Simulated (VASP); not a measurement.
## CuPt: convergence with the SCF solver and PAW data sets

How sensitive are energy and pressure of CuPt to the SCF solver and PAW data sets? The series runs use PBEsol. The SCF solver tried: ALGO = Normal; ALGO = Fast; ALGO = VeryFast; ALGO = All; ALGO = Damped; AMIX = 0.1, BMIX = 0.01; AMIX = 0.8; IMIX = 1, AMIX = 0.2. The PAW data sets tried: minimal 64: Cu Pt; recommended 54: Cu Pt; materialsproject 64: Cu_pv Pt; semicore 64: Cu_pv Pt_pv; gw 64: Cu_sv_GW Pt_sv_GW. The start is a computed cell from the Materials Project.

Program: VASP 6.6.1. Level of theory: PBEsol; plane waves and PAW (Cu, Pt), in the first sound run; inputs show where later runs differ. Results are calculated unless marked as measured.

### Step 1. Set-up

The structure is trigonal, space group R-3m (No. 166). The conventional cell has a = 2.725 Å, b = 2.725 Å, c = 12.733 Å, α = 90.00°, β = 90.00°, γ = 120.00°. Cu has 6 Pt at 2.64 Å and 6 Cu at 2.72 Å nearest. Nearest to Pt lie 6 Cu at 2.64 Å and 6 Pt at 2.72 Å. Farther neighbours are not listed.

### Step 2. SCF solver: ALGO = Normal

All solvers should reach one answer; they differ in cycles and robustness. PBEsol restores the gradient expansion of exchange and is tuned for the cells of solids.

Contents of INCAR:

```
SYSTEM = CuPt
PREC = Accurate
ENCUT = 400
EDIFF = 1E-06
NELM = 100
ISMEAR = -1
SIGMA = 0.05
LREAL = .FALSE.
ALGO = Normal
GGA = PS
NBANDS = 16
LORBIT = 11
LWAVE = .FALSE.
LCHARG = .FALSE.
KPAR = 2
ISIF = 2
```

Contents of POSCAR:

```
CuPt
1.0
    1.3622969706      0.7865225227      4.2444549900
   -1.3622969706      0.7865225227      4.2444549900
    0.0000000000     -1.5730450453      4.2444549900
Cu Pt
1 1
Direct
    0.0000000000      0.0000000000      0.0000000000
    0.5000000000      0.5000000000      0.5000000000
```

Contents of KPOINTS:

```
Automatic mesh
0
Gamma
11 11 11
0 0 0
```

PAW data sets: Cu and Pt (PBE family, release 64).

Launch:

```console
> mpirun -np 2 vasp_std
```

Log:

```text
[banner, memory and clock lines left out]
running    2 mpi-ranks, on    1 nodes
 distrk:  each k-point on    1 cores,    2 groups
 distr:  one band on    1 cores,    1 groups

 POSCAR found type information on POSCAR CuPt
 POSCAR found :  2 types and       2 ions
|                                                                             |
|               ----> ADVICE to this user running VASP <----                  |
|                                                                             |
|     You enforced a specific xc type in the INCAR file but a different       |
|     [... a line on the potential file left out ...]
|     I HOPE YOU KNOW WHAT YOU ARE DOING!                                     |
|                                                                             |

 LDA part: xc-table for (Slater+PW92), standard interpolation
 POSCAR, INCAR and KPOINTS ok, starting setup
 FFT: planning ... GRIDC
 FFT: planning ... GRID_SOFT
 FFT: planning ... GRID
 WAVECAR not read
 entering main loop
       N       E                     dE             d eps       ncg     rms          rms(c)
DAV:   1     0.932723847428E+02    0.93272E+02   -0.89478E+03  5048   0.151E+03
DAV:   2    -0.101448410494E+02   -0.10342E+03   -0.97523E+02  4864   0.267E+02
DAV:   3    -0.130091990131E+02   -0.28644E+01   -0.28212E+01  5992   0.516E+01
DAV:   4    -0.130453129914E+02   -0.36114E-01   -0.36107E-01  5360   0.482E+00
DAV:   5    -0.130467698022E+02   -0.14568E-02   -0.14568E-02  7064   0.106E+00    0.155E+01
DAV:   6    -0.130826706458E+02   -0.35901E-01   -0.17597E+01  4760   0.141E+02    0.872E+00
DAV:   7    -0.116291816015E+02    0.14535E+01   -0.57587E+00  5920   0.104E+02    0.536E+00
DAV:   8    -0.116010085220E+02    0.28173E-01   -0.24195E-01  6448   0.658E+00    0.234E+00
DAV:   9    -0.115870732341E+02    0.13935E-01   -0.34021E-02  6520   0.681E+00    0.389E-01
DAV:  10    -0.115870339065E+02    0.39328E-04   -0.39967E-03  7024   0.164E+00    0.975E-02
DAV:  11    -0.115869503402E+02    0.83566E-04   -0.86392E-04  5304   0.111E+00    0.647E-02
DAV:  12    -0.115869161367E+02    0.34204E-04   -0.13912E-04  6152   0.451E-01    0.874E-03
DAV:  13    -0.115869156628E+02    0.47394E-06   -0.56495E-06  5856   0.273E-02
   1 F= -.11586916E+02 E0= -.11582318E+02  d E =-.919439E-02
```

Wall time 2.3 min (2 MPI ranks of AMD EPYC 7R43, shared host); peak memory 0.34 GiB; 4.5 min of CPU time.

The logs omit lines about the potential files and the build; timing stands in the text.

From OUTCAR (step 2):

```text
ion  position               nearest neighbor table
   1  0.000  0.000  0.000-   2 2.64   2 2.64   2 2.64   2 2.64   2 2.64   2 2.64
   2  0.500  0.500  0.500-   1 2.64   1 2.64   1 2.64   1 2.64   1 2.64   1 2.64

  LATTYP: Found a trigonal (rhomboedric) cell.
 ALAT       =     4.5265736354
 COS(alpha) =     0.8188516435

 Subroutine GETGRP returns: Found 12 space group operations
 (whereof 12 operations were pure point group operations)

The static configuration has the point symmetry D_3d.

 Found    146 irreducible k-points:

   k-points           NKPTS =    146   k-points in BZ     NKDIM =    146   number of bands    NBANDS=     16

   dimension x,y,z NGX =    30 NGY =   30 NGZ =   30
   dimension x,y,z NGXF=    60 NGYF=   60 NGZF=   60

   ENCUT  =  400.0 eV  29.40 Ry    5.42 a.u.   7.38  7.38  7.38*2*pi/ulx,y,z

   NELECT =      21.0000    total number of electrons

 k-points in reciprocal lattice and weights: Automatic mesh
   0.00000000  0.00000000  0.00000000       0.001
   0.09090909  0.00000000  0.00000000       0.005
   0.18181818  0.00000000 -0.00000000       0.005
   0.27272727 -0.00000000  0.00000000       0.005
   0.36363636 -0.00000000  0.00000000       0.005
   0.45454545  0.00000000  0.00000000       0.005
   0.09090909  0.09090909  0.00000000       0.005
   0.18181818  0.09090909 -0.00000000       0.009
   0.27272727  0.09090909  0.00000000       0.009
[...]
0.45454545  0.45454545  0.45454545       0.002
  -0.45454545  0.45454545  0.45454545       0.005

 average (electrostatic) potential at core
       1 -61.4639       2 -64.6294

 E-fermi :   8.9902

 k-point     1 :       0.0000    0.0000    0.0000
  band No.  band energies     occupation
    ...
      8       7.3584      2.00000
      9       7.3584      2.00000
     10       8.7733      1.97421
     11       8.7733      1.97421
     12       8.9859      1.04295
     13      14.9887      0.00000
     14      24.4876      0.00000
     15      27.6248      0.00000
     16      27.6440      0.00000

 k-point     2 :       0.0909    0.0000    0.0000
  band No.  band energies     occupation
    ...
      7       6.5538      2.00000
      8       7.2541      2.00000
      9       7.3933      2.00000
     10       7.5642      2.00000
     11       8.6874      1.99532
     12      10.4539      0.00000
     13      15.0705      0.00000
     14      24.7787      0.00000
     15      25.9921      0.00000
     16      27.2488      0.00000

 k-point     3 :       0.1818    0.0000   -0.0000
  band No.  band energies     occupation
    ...
      7       6.6308      2.00000
      8       6.6991      2.00000
      9       7.1738      2.00000
     10       7.5410      2.00000
     11       8.4561      1.99995
     12      11.9706      0.00000
     13      15.4797      0.00000
     14      22.2884      0.00000
     15      25.8137      0.00000
     16      26.3598      0.00000

  Total       -0.7990132     -0.7990132     -0.6790570      0.0000000     -0.0000000      0.0000000
  in kB      -46.9146401    -46.9146401    -39.8713244      0.0000000     -0.0000000      0.0000000
  external PRESSURE =     -44.5668682 kB  Pullay stress =       0.0000000 kB

  energy-cutoff  :      400.00
  volume of cell :       27.29
      direct lattice vectors                 reciprocal lattice vectors
     1.362296971  0.786522523  4.244454990     0.367027169  0.211903235  0.078533836
    -1.362296971  0.786522523  4.244454990    -0.367027169  0.211903235  0.078533836
     0.000000000 -1.573045045  4.244454990     0.000000000 -0.423806469  0.078533836

 POSITION                                       TOTAL-FORCE (eV/Angst)
 -----------------------------------------------------------------------------------
      0.00000      0.00000      0.00000         0.000000     -0.000000      0.000000
      0.00000      0.00000      6.36668        -0.000000      0.000000     -0.000000
 -----------------------------------------------------------------------------------
    total drift:                               -0.000000      0.000000      0.000000

  FREE ENERGIE OF THE ION-ELECTRON SYSTEM (eV)
  ---------------------------------------------------
  free  energy   TOTEN  =       -11.5869156628 eV

  energy  without entropy=      -11.5777212678  energy(sigma->0) =      -11.58231847

 total charge
# of ion       s       p       d       tot
------------------------------------------
    1        0.402   0.358   9.193   9.953
    2        0.676   0.617   8.073   9.367
--------------------------------------------------
tot          1.078   0.975  17.266  19.320

[... 3 further parts left out ...]
```

This run has no spin polarisation. Its electron count is odd, so without a moment it is a metal by construction. The PAW data sets were made with PBE, which is usual practice but a small mismatch for other functionals.

Numbers from this step:

| Item | Value |
| --- | --- |
| SCF cycles | 13 |
| electrons | 21 |
| bands | 16 |
| irreducible k-points | 146 |
| symmetry operations | 12 |
| free energy (TOTEN) | -11.59 eV |
| energy at zero smearing | -11.58 eV |
| Fermi energy | 8.990 eV |
| pressure | -4.457 GPa |
| metallic | yes |

The series starts at -5.7912 eV an atom and -4.46 GPa, after 13 cycles in 2.3 min.

### Step 3. SCF solver: ALGO = Fast

INCAR, as its differences from that of step 2:

```diff
@@ -8,3 +8,3 @@
 LREAL = .FALSE.
-ALGO = Normal
+ALGO = Fast
 GGA = PS
```

POSCAR is that of step 2.

KPOINTS is that of step 2.

Launch:

```console
> mpirun -np 2 vasp_std
```

Log:

```text
[banner, memory and clock lines left out]
running    2 mpi-ranks, on    1 nodes
[...]
[... a notice as in an earlier step ...]

 LDA part: xc-table for (Slater+PW92), standard interpolation
 POSCAR, INCAR and KPOINTS ok, starting setup
[...]
entering main loop
       N       E                     dE             d eps       ncg     rms          rms(c)
[... 5 cycles as in an earlier step ...]
RMM:   6    -0.130659143157E+02   -0.19145E-01   -0.11453E+01  5315   0.581E+01    0.945E+00
RMM:   7    -0.116142285986E+02    0.14517E+01   -0.35313E+00  5232   0.319E+01    0.471E+00
RMM:   8    -0.115950290408E+02    0.19200E-01   -0.25963E-01  5472   0.469E+00    0.189E+00
RMM:   9    -0.115940800441E+02    0.94900E-03   -0.80025E-02  5485   0.530E+00    0.915E-01
[...]
RMM:  14    -0.115869171244E+02   -0.30488E-05   -0.51080E-05  6400   0.748E-02    0.134E-02
RMM:  15    -0.115869152400E+02    0.18844E-05   -0.11557E-05  5456   0.473E-02    0.104E-02
RMM:  16    -0.115869155970E+02   -0.35693E-06   -0.47629E-06  4255   0.220E-02
   1 F= -.11586916E+02 E0= -.11582317E+02  d E =-.919722E-02
```

Elapsed: 2.9 min, on 2 MPI ranks; peak memory 0.33 GiB; 5.8 min of CPU time.

Parts of OUTCAR (step 3):

```text
  Total       -0.7979470     -0.7979470     -0.6798315      0.0000000     -0.0000000      0.0000000
  in kB      -46.8520386    -46.8520386    -39.9168031      0.0000000     -0.0000000      0.0000000
  external PRESSURE =     -44.5402934 kB  Pullay stress =       0.0000000 kB

 POSITION                                       TOTAL-FORCE (eV/Angst)
 -----------------------------------------------------------------------------------
      0.00000      0.00000      0.00000        -0.000000     -0.000000     -0.000000
      0.00000      0.00000      6.36668         0.000000      0.000000      0.000000
 -----------------------------------------------------------------------------------
    total drift:                                0.000000      0.000000      0.000000

  FREE ENERGIE OF THE ION-ELECTRON SYSTEM (eV)
  ---------------------------------------------------
  free  energy   TOTEN  =       -11.5869155970 eV

  energy  without entropy=      -11.5777183768  energy(sigma->0) =      -11.58231699

[... 2 parts as in an earlier step ...]

[... 1 further part left out ...]
[key lines of the parts left out:]
E-fermi :   8.9903
```

Against the first of the series the energy stays within 0.01 meV an atom and the pressure within 0.01 GPa, after 16 cycles in 2.9 min.

### Step 4. SCF solver: ALGO = VeryFast

INCAR, as its differences from that of step 3:

```diff
@@ -8,3 +8,3 @@
 LREAL = .FALSE.
-ALGO = Fast
+ALGO = VeryFast
 GGA = PS
```

POSCAR is that of step 3.

KPOINTS is that of step 3.

Launch:

```console
> mpirun -np 2 vasp_std
```

Log:

```text
[... set-up lines as in an earlier step ...]
 entering main loop
       N       E                     dE             d eps       ncg     rms          rms(c)
RMM:   1     0.143697569695E+03    0.14370E+03   -0.62158E+03  2336   0.131E+03
RMM:   2     0.172116764672E+02   -0.12649E+03   -0.14159E+03  2336   0.272E+02
RMM:   3    -0.155390936634E+01   -0.18766E+02   -0.14267E+02  2336   0.128E+02
RMM:   4    -0.920950325575E+01   -0.76556E+01   -0.45611E+01  2336   0.977E+01
[...]
RMM:  19    -0.115869117128E+02   -0.16208E-04   -0.24635E-04  6614   0.127E-01    0.160E-02
RMM:  20    -0.115869158945E+02   -0.41817E-05   -0.46649E-05  6176   0.627E-02    0.145E-02
RMM:  21    -0.115869178448E+02   -0.19503E-05   -0.67423E-06  5055   0.273E-02    0.259E-02
WARNING in EDDRMM: call to ZHEGV failed, returncode =   6  3     15
RMM:  22    -0.115869162337E+02    0.16111E-05   -0.64273E-06  5049   0.426E-02    0.807E-03
RMM:  23    -0.115869156333E+02    0.60047E-06   -0.13268E-06  3475   0.178E-02
   1 F= -.11586916E+02 E0= -.11582316E+02  d E =-.919853E-02
```

Run time: 3.3 min. Hardware: 2 MPI ranks; peak memory 0.31 GiB; 6.5 min of CPU time.

From OUTCAR (step 4):

```text
  Total       -0.7023349     -0.7023349     -0.5880832      0.0000000     -0.0000000      0.0000000
  in kB      -41.2381041    -41.2381041    -34.5297342      0.0000000     -0.0000000      0.0000000
  external PRESSURE =     -39.0019808 kB  Pullay stress =       0.0000000 kB

 POSITION                                       TOTAL-FORCE (eV/Angst)
 -----------------------------------------------------------------------------------
      0.00000      0.00000      0.00000        -0.000000      0.000000     -0.000000
      0.00000      0.00000      6.36668         0.000000     -0.000000      0.000000
 -----------------------------------------------------------------------------------
    total drift:                               -0.000000      0.000000      0.000000

  FREE ENERGIE OF THE ION-ELECTRON SYSTEM (eV)
  ---------------------------------------------------
  free  energy   TOTEN  =       -11.5869156333 eV

  energy  without entropy=      -11.5777171040  energy(sigma->0) =      -11.58231637

[... 2 parts as in an earlier step ...]

[... 1 further part left out ...]
[key lines of the parts left out:]
E-fermi :   8.9896
```

Against the first of the series the energy stays within 0.01 meV an atom; the pressure moves by +0.56 GPa, after 23 cycles in 3.3 min.

### Step 5. SCF solver: ALGO = All

INCAR, as its differences from that of step 4:

```diff
@@ -8,3 +8,3 @@
 LREAL = .FALSE.
-ALGO = VeryFast
+ALGO = All
 GGA = PS
```

POSCAR is that of step 4.

KPOINTS is that of step 4.

Launch:

```console
> mpirun -np 2 vasp_std
```

Log:

```text
[... set-up lines as in an earlier step ...]
 entering main loop
       N       E                     dE             d eps       ncg     rms           ort
DAV:   1     0.932723847428E+02    0.93272E+02   -0.96128E+03  2336   0.172E+03
DAV:   2    -0.101448410494E+02   -0.10342E+03   -0.97523E+02  2336   0.267E+02
DAV:   3    -0.130091990131E+02   -0.28644E+01   -0.28212E+01  2336   0.516E+01
DAV:   4    -0.130453129914E+02   -0.36114E-01   -0.36107E-01  2336   0.482E+00
DAV:   5    -0.130467698022E+02   -0.14568E-02   -0.14568E-02  2336   0.106E+00
SDA:   6    -0.621085619259E+01    0.68359E+01   -0.14568E-02  2336   0.785E+02   0.000E+00
 gam= 0.000 g(H,U,f)=  0.429E+02 0.330E+02 0.268E+01 ort(H,U,f) = 0.000E+00 0.000E+00 0.000E+00
 gam= 0.000 trial= 0.400  step=  0.1389 mean=  0.4000
CGA:   7    -0.106489407587E+02   -0.44381E+01   -0.54549E+01  2336   0.373E+01  -0.972E+01
 gam= 0.048 g(H,U,f)=  0.292E+01 0.726E+00 0.910E-01 ort(H,U,f) =-0.961E+01 0.332E+00-0.440E+00
 gam= 0.048 trial= 0.374  step=  0.3812 mean=  0.3739
[...]
gam= 0.239 trial= 0.362  step=  0.4522 mean=  0.3619
CGA:  16    -0.115868966716E+02   -0.41353E-04   -0.41393E-04  2336   0.682E-04  -0.935E-06
 gam= 0.375 g(H,U,f)=  0.434E-04 0.224E-04 0.237E-05 ort(H,U,f) =-0.153E-04 0.137E-04 0.757E-06
 gam= 0.375 trial= 0.371  step=  0.3372 mean=  0.3709
CGA:  17    -0.115869081089E+02   -0.11437E-04   -0.11445E-04  2336   0.202E-04   0.535E-06
 gam= 0.296 g(H,U,f)=  0.151E-04 0.488E-05 0.172E-06 ort(H,U,f) =-0.589E-05 0.659E-05-0.162E-06
 gam= 0.296 trial= 0.368  step=  0.5154 mean=  0.3675
CGA:  18    -0.115869133278E+02   -0.52189E-05   -0.52447E-05  2336   0.822E-05  -0.343E-06
 gam= 0.407 g(H,U,f)=  0.676E-05 0.136E-05 0.983E-07 ort(H,U,f) =-0.130E-05 0.874E-06 0.800E-07
 gam= 0.407 trial= 0.382  step=  0.3335 mean=  0.3823
CGA:  19    -0.115869146691E+02   -0.13414E-05   -0.13480E-05  2336   0.241E-05   0.266E-06
 gam= 0.293 g(H,U,f)=  0.172E-05 0.619E-06 0.678E-07 ort(H,U,f) = 0.512E-06-0.171E-06-0.744E-07
 gam= 0.293 trial= 0.377  step=  0.5245 mean=  0.3774
CGA:  20    -0.115869153198E+02   -0.65062E-06   -0.65191E-06  2336   0.849E-06  -0.187E-07
 gam= 0.353 g(H,U,f)=  0.650E-06 0.179E-06 0.209E-07 ort(H,U,f) = 0.173E-06-0.168E-06-0.235E-07
 gam= 0.353 trial= 0.392  step=  0.2942 mean=  0.3921
 final diagonalization occupied
   1 F= -.11586915E+02 E0= -.11582316E+02  d E =-.919873E-02
```

Wall time 2.5 min (2 MPI ranks); peak memory 0.4 GiB; 5 min of CPU time.

Parts of OUTCAR (step 5):

```text
  Total       -0.7435593     -0.7435593     -0.6271143      0.0000000     -0.0000000      0.0000000
  in kB      -43.6586233    -43.6586233    -36.8214726      0.0000000     -0.0000000      0.0000000
  external PRESSURE =     -41.3795730 kB  Pullay stress =       0.0000000 kB

 POSITION                                       TOTAL-FORCE (eV/Angst)
 -----------------------------------------------------------------------------------
      0.00000      0.00000      0.00000         0.000000     -0.000000      0.000000
      0.00000      0.00000      6.36668        -0.000000      0.000000      0.000000
 -----------------------------------------------------------------------------------
    total drift:                               -0.000000      0.000000      0.000000

  FREE ENERGIE OF THE ION-ELECTRON SYSTEM (eV)
  ---------------------------------------------------
  free  energy   TOTEN  =       -11.5869153198 eV

  energy  without entropy=      -11.5777165933  energy(sigma->0) =      -11.58231596

[... 2 parts as in an earlier step ...]

[... 1 further part left out ...]
[key lines of the parts left out:]
E-fermi :   8.9899
```

Against the first of the series the energy stays within 0.01 meV an atom; the pressure moves by +0.32 GPa, after 20 cycles in 2.5 min.

### Step 6. SCF solver: ALGO = Damped

INCAR, as its differences from that of step 5:

```diff
@@ -8,3 +8,3 @@
 LREAL = .FALSE.
-ALGO = All
+ALGO = Damped
 GGA = PS
```

POSCAR is that of step 5.

KPOINTS is that of step 5.

Launch:

```console
> mpirun -np 2 vasp_std
```

Log:

```text
[... set-up lines as in an earlier step ...]
 entering main loop
       N       E                     dE             d eps       ncg     rms           ort
DAV:   1     0.166133874125E+03    0.16613E+03   -0.86875E+03  2336   0.172E+03
DAV:   2     0.299549068583E+02   -0.13618E+03   -0.12950E+03  2336   0.345E+02
DAV:   3    -0.626075140359E+01   -0.36216E+02   -0.34616E+02  2336   0.165E+02
DAV:   4    -0.125301186355E+02   -0.62694E+01   -0.60210E+01  2336   0.688E+01
[...]
DMP:  30    -0.115869140050E+02    0.31198E-06   -0.50464E-05  2336   0.179E-04  -0.138E-04
DMP:  31    -0.115869148559E+02   -0.85092E-06   -0.16859E-05  2336   0.723E-05  -0.789E-05
DMP:  32    -0.115869154716E+02   -0.61566E-06   -0.13259E-06  2336   0.864E-06  -0.139E-05
 final diagonalization occupied
   1 F= -.11586915E+02 E0= -.11582316E+02  d E =-.919885E-02
```

The job ended after 2.3 min (2 MPI ranks; peak memory 0.41 GiB; 4.6 min of CPU time).

OUTCAR, selected parts (step 6):

```text
  Total       -0.7442797     -0.7442797     -0.6289105     -0.0000000     -0.0000000      0.0000000
  in kB      -43.7009247    -43.7009247    -36.9269401     -0.0000000     -0.0000000      0.0000000
  external PRESSURE =     -41.4429298 kB  Pullay stress =       0.0000000 kB

 POSITION                                       TOTAL-FORCE (eV/Angst)
 -----------------------------------------------------------------------------------
      0.00000      0.00000      0.00000         0.000000      0.000000      0.000000
      0.00000      0.00000      6.36668        -0.000000      0.000000     -0.000000
 -----------------------------------------------------------------------------------
    total drift:                               -0.000000      0.000000      0.000000

  FREE ENERGIE OF THE ION-ELECTRON SYSTEM (eV)
  ---------------------------------------------------
  free  energy   TOTEN  =       -11.5869154716 eV

  energy  without entropy=      -11.5777166213  energy(sigma->0) =      -11.58231605

[... 2 parts as in an earlier step ...]

[... 1 further part left out ...]
[key lines of the parts left out:]
E-fermi :   8.9899
```

Against the first of the series the energy stays within 0.01 meV an atom; the pressure moves by +0.31 GPa, after 32 cycles in 2.3 min.

(Continued in part 2 of 2.)

[Lines on the potential files, build, host, timing and source positions are cut from VASP's logs without a mark.]

[Logs are printed without paths, hosts, clocks, repeated set-up lines and the standing remarks that a program may print on its own settings, such as how far it seeks lower states.]

[Hosts, paths, dates, database ids (printed as entryN), source tags and the programs' standing remarks are cut or masked in the printed files.]

[A measured line is paired with the nearest computed mode of its activity, which favours agreement.]

[In band tables of VASP the shares of atoms and orbitals are scaled to a sum of 1 inside the atoms' spheres.]
